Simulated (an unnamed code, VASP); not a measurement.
# Cross-check of C (Graphite) between VASP and the unnamed code, part 2 of 2

Aim: how closely do two programs agree when they are given the same cell, functional and k mesh? The cell is taken from a series of runs on this material, whose earlier steps may have relaxed, scaled, displaced or heated it; both programs get it as it stands.

VASP 6.6.1 and the unnamed code.

So far: Starting point; the unnamed code: zone-centre phonons, PBEsol; VASP: zone-centre phonons, PBEsol.

### Step 3. VASP: zone-centre phonons, PBEsol (continued)

Level of this step: PBEsol; plane waves and PAW (C) (VASP).

Numbers of over 12 decimals in the logs are rounded to 6 here.

OUTCAR, selected parts (step 3):

```text
ion  position               nearest neighbor table
   1  0.000  0.000  0.750-   3 1.42   3 1.42   3 1.42
   2  0.000  0.000  0.250-   4 1.42   4 1.42   4 1.42
   3  0.333  0.667  0.750-   1 1.42   1 1.42   1 1.42
   4  0.667  0.333  0.250-   2 1.42   2 1.42   2 1.42

  LATTYP: Found a hexagonal cell.
 ALAT       =     2.4619642894
 C/A-ratio  =     2.9529301887

 Subroutine GETGRP returns: Found 24 space group operations
 (whereof 12 operations were pure point group operations)

The static configuration has the point symmetry D_3d.
 The point group associated with its full space group is D_6h.

 Found    305 irreducible k-points:

   k-points           NKPTS =    305   k-points in BZ     NKDIM =    305   number of bands    NBANDS=     14

   dimension x,y,z NGX =    20 NGY =   20 NGZ =   60
   dimension x,y,z NGXF=    40 NGYF=   40 NGZF=  120

   ENCUT  =  600.0 eV  44.10 Ry    6.64 a.u.   4.92  4.92 14.52*2*pi/ulx,y,z

   NELECT =      16.0000    total number of electrons

 k-points in reciprocal lattice and weights: Automatic mesh
   0.00000000  0.00000000  0.00000000       0.000
   0.04166667 -0.00000000  0.00000000       0.001
   0.08333333 -0.00000000  0.00000000       0.001
   0.12500000  0.00000000  0.00000000       0.001
   0.16666667 -0.00000000  0.00000000       0.001
   0.20833333  0.00000000  0.00000000       0.001
   0.25000000  0.00000000  0.00000000       0.001
   0.29166667 -0.00000000  0.00000000       0.001
   0.33333333 -0.00000000  0.00000000       0.001
[...]
0.33333333  0.29166667  0.50000000       0.003
   0.33333333  0.33333333  0.50000000       0.000

 average (electrostatic) potential at core
       1 -51.5340       2 -51.5340       3 -51.5204       4 -51.5204

  Total       -0.2282815     -0.2282815     -0.0652962     -0.0000000     -0.0000000      0.0000000
  in kB       -9.5841211     -9.5841211     -2.7413821     -0.0000000     -0.0000000      0.0000000
  external PRESSURE =      -7.3032081 kB  Pullay stress =       0.0000000 kB

  energy-cutoff  :      600.00
  volume of cell :       38.16
      direct lattice vectors                 reciprocal lattice vectors
     2.461964289  0.000000000  0.000000000     0.406179734  0.234507979  0.000000000
    -1.230982145  2.132123618  0.000000000     0.000000000  0.469015957  0.000000000
     0.000000000  0.000000000  7.270008674     0.000000000  0.000000000  0.137551418

 POSITION                                       TOTAL-FORCE (eV/Angst)
 -----------------------------------------------------------------------------------
      0.00000      0.00000      5.45251         0.000000      0.000000     -0.000000
      0.00000      0.00000      1.81750        -0.000000     -0.000000     -0.000000
     -0.00000      1.42142      5.45251        -0.000000      0.000000      0.000000
      1.23098      0.71071      1.81750        -0.000000     -0.000000      0.000000
 -----------------------------------------------------------------------------------
    total drift:                                0.000000     -0.000000     -0.000000

 Eigenvectors and eigenvalues of the dynamical matrix
 ----------------------------------------------------

   1 f  =   47.107273 THz   295.983726 2PiTHz 1571.329489 cm-1   194.819939 meV
             X         Y         Z           dx          dy          dz
      0.000000  0.000000  5.452507    -0.500072    0.000004   -0.000000
      0.000000  0.000000  1.817502    -0.500072    0.000004   -0.000000
     -0.000000  1.421416  5.452507     0.499928   -0.000004    0.000000
      1.230982  0.710708  1.817502     0.499928   -0.000004   -0.000000

   2 f  =   47.107273 THz   295.983726 2PiTHz 1571.329489 cm-1   194.819939 meV
             X         Y         Z           dx          dy          dz
      0.000000  0.000000  5.452507    -0.000004   -0.500072   -0.000000
      0.000000  0.000000  1.817502    -0.000004   -0.500072   -0.000000
     -0.000000  1.421416  5.452507     0.000004    0.499928    0.000000
      1.230982  0.710708  1.817502     0.000004    0.499928   -0.000000

   3 f  =   47.074881 THz   295.780198 2PiTHz 1570.248993 cm-1   194.685975 meV
             X         Y         Z           dx          dy          dz
      0.000000  0.000000  5.452507    -0.500072    0.000004    0.000000
      0.000000  0.000000  1.817502     0.500072   -0.000004   -0.000000
     -0.000000  1.421416  5.452507     0.499928   -0.000004   -0.000000
      1.230982  0.710708  1.817502    -0.499928    0.000004   -0.000000

   4 f  =   47.074881 THz   295.780198 2PiTHz 1570.248993 cm-1   194.685975 meV
             X         Y         Z           dx          dy          dz
      0.000000  0.000000  5.452507     0.000004    0.500072    0.000000
      0.000000  0.000000  1.817502    -0.000004   -0.500072   -0.000000
     -0.000000  1.421416  5.452507    -0.000004   -0.499928   -0.000000
      1.230982  0.710708  1.817502     0.000004    0.499928    0.000000

   5 f  =   26.159393 THz   164.364316 2PiTHz  872.583438 cm-1   108.186509 meV
             X         Y         Z           dx          dy          dz
      0.000000  0.000000  5.452507    -0.000000   -0.000000   -0.500020
      0.000000  0.000000  1.817502     0.000000    0.000000   -0.500020
     -0.000000  1.421416  5.452507     0.000000    0.000000    0.499980
      1.230982  0.710708  1.817502     0.000000    0.000000    0.499980

   6 f  =   26.105524 THz   164.025847 2PiTHz  870.786561 cm-1   107.963725 meV
             X         Y         Z           dx          dy          dz
      0.000000  0.000000  5.452507    -0.000000    0.000000   -0.499268
      0.000000  0.000000  1.817502     0.000000   -0.000000    0.499268
     -0.000000  1.421416  5.452507     0.000000   -0.000000    0.500731
      1.230982  0.710708  1.817502     0.000000   -0.000000   -0.500731

   7 f  =    1.669267 THz    10.488311 2PiTHz   55.680738 cm-1     6.903529 meV
             X         Y         Z           dx          dy          dz
      0.000000  0.000000  5.452507     0.000000    0.000000   -0.500731
      0.000000  0.000000  1.817502    -0.000000   -0.000000    0.500731
     -0.000000  1.421416  5.452507     0.000000    0.000000   -0.499268
      1.230982  0.710708  1.817502    -0.000000   -0.000000    0.499268

   8 f  =    0.756693 THz     4.754444 2PiTHz   25.240572 cm-1     3.129431 meV
             X         Y         Z           dx          dy          dz
      0.000000  0.000000  5.452507     0.499923   -0.002069   -0.000000
      0.000000  0.000000  1.817502    -0.499923    0.002069   -0.000000
     -0.000000  1.421416  5.452507     0.500068   -0.002070   -0.000000
      1.230982  0.710708  1.817502    -0.500068    0.002070   -0.000000

   9 f  =    0.756693 THz     4.754444 2PiTHz   25.240572 cm-1     3.129431 meV
             X         Y         Z           dx          dy          dz
      0.000000  0.000000  5.452507     0.002069    0.499923    0.000000
      0.000000  0.000000  1.817502    -0.002069   -0.499923    0.000000
     -0.000000  1.421416  5.452507     0.002070    0.500068    0.000000
      1.230982  0.710708  1.817502    -0.002070   -0.500068    0.000000

  10 f/i=    0.001035 THz     0.006503 2PiTHz    0.034521 cm-1     0.004280 meV
             X         Y         Z           dx          dy          dz
      0.000000  0.000000  5.452507     0.000000   -0.000000    0.499980
      0.000000  0.000000  1.817502     0.000000   -0.000000    0.499980
     -0.000000  1.421416  5.452507     0.000000   -0.000000    0.500020
      1.230982  0.710708  1.817502     0.000000   -0.000000    0.500020

  11 f/i=    0.006794 THz     0.042688 2PiTHz    0.226624 cm-1     0.028098 meV
             X         Y         Z           dx          dy          dz
      0.000000  0.000000  5.452507     0.470100    0.170098    0.000000
      0.000000  0.000000  1.817502     0.470100    0.170098    0.000000
     -0.000000  1.421416  5.452507     0.470236    0.170147    0.000000
      1.230982  0.710708  1.817502     0.470236    0.170147    0.000000

  12 f/i=    0.006794 THz     0.042688 2PiTHz    0.226624 cm-1     0.028098 meV
             X         Y         Z           dx          dy          dz
      0.000000  0.000000  5.452507     0.170098   -0.470100   -0.000000
      0.000000  0.000000  1.817502     0.170098   -0.470100   -0.000000
     -0.000000  1.421416  5.452507     0.170147   -0.470236   -0.000000
      1.230982  0.710708  1.817502     0.170147   -0.470236   -0.000000

 ELASTIC MODULI CONTR FROM IONIC RELAXATION (kBar)
 Direction    XX          YY          ZZ          XY          YZ          ZX
 --------------------------------------------------------------------------------
 XX        -220.8769    220.8769      0.0000      0.0000      0.0000      0.0000
 YY         220.8769   -220.8769     -0.0000     -0.0000     -0.0000      0.0000
 ZZ           0.0000     -0.0000     -0.0000     -0.0000     -0.0000      0.0000
 XY           0.0000     -0.0000     -0.0000   -220.8769     -0.0000      0.0000
 YZ           0.0000     -0.0000     -0.0000     -0.0000     -0.0000      0.0000
 ZX           0.0000      0.0000      0.0000      0.0000      0.0000      0.0000
 --------------------------------------------------------------------------------
```

### Step 4. Differences

Known differences besides the potentials themselves: the cutoff is 1115.67 eV in the unnamed code and 600 eV in VASP. Total energies have different zeros and are not compared.

The two programs side by side:

```tsv
quantity	unnamed code	VASP	difference
optical mode 1 to 2 (cm⁻¹)	25.2	25.2	-0.1
optical mode 3 (cm⁻¹)	54.9	55.7	-1.37 %
optical mode 4 (cm⁻¹)	872.1	870.8	+0.16 %
optical mode 5 (cm⁻¹)	873.9	872.6	+0.15 %
optical mode 6 to 7 (cm⁻¹)	1571.3	1570.2	+0.07 %
optical mode 8 to 9 (cm⁻¹)	1572.8	1571.3	+0.09 %
```

Modes are paired by rising frequency, not by their patterns, so a pair may set unlike modes beside each other; they are those without the splitting of longitudinal modes.

### Step 5. Results

```yaml
r_m_s_difference_of_the_optical_zone_centre_modes_each_program_s_sorted_by_frequency_zone_centre_phonons_pbesol: 1.1 cm⁻¹
difference_in_optical_mode_3_zone_centre_phonons_pbesol: -1.4 %
```

In words: The r.m.s. difference of the optical zone-centre modes, each program's sorted by frequency is 1.1 cm⁻¹ (zone-centre phonons, PBEsol). Among the rows given in per cent, the largest difference of the zone-centre phonons, PBEsol pair is in optical mode 3, -1.4 %. Such differences can come from data sets, numerical settings and the points named under the comparisons, not from the functional's error against experiment.

What the underlying runs cost (DFPT phonons, PBEsol, C, 4 atoms, k-mesh 24×24×8), on shared hosts:

| program | cutoff | hardware | wall time |
| --- | --- | --- | --- |
| VASP | 600 eV | 2 MPI ranks of Intel Xeon Platinum 8488C (Sapphire Rapids) | not given |
| unnamed code | 1115.7 eV | 8 threads of Arm Neoverse V2 | 51 s |

[Lines on the potential files, build, host, timing and source positions are cut from VASP's logs without a mark.]

[Logs are printed without paths, hosts, clocks, repeated set-up lines and the standing remarks that a program may print on its own settings, such as how far it seeks lower states.]

[Hosts, paths, dates, database ids (printed as entryN), source tags and the programs' standing remarks are cut or masked in the printed files.]

[VASP runs that did not converge can be left out without a line of their own.]
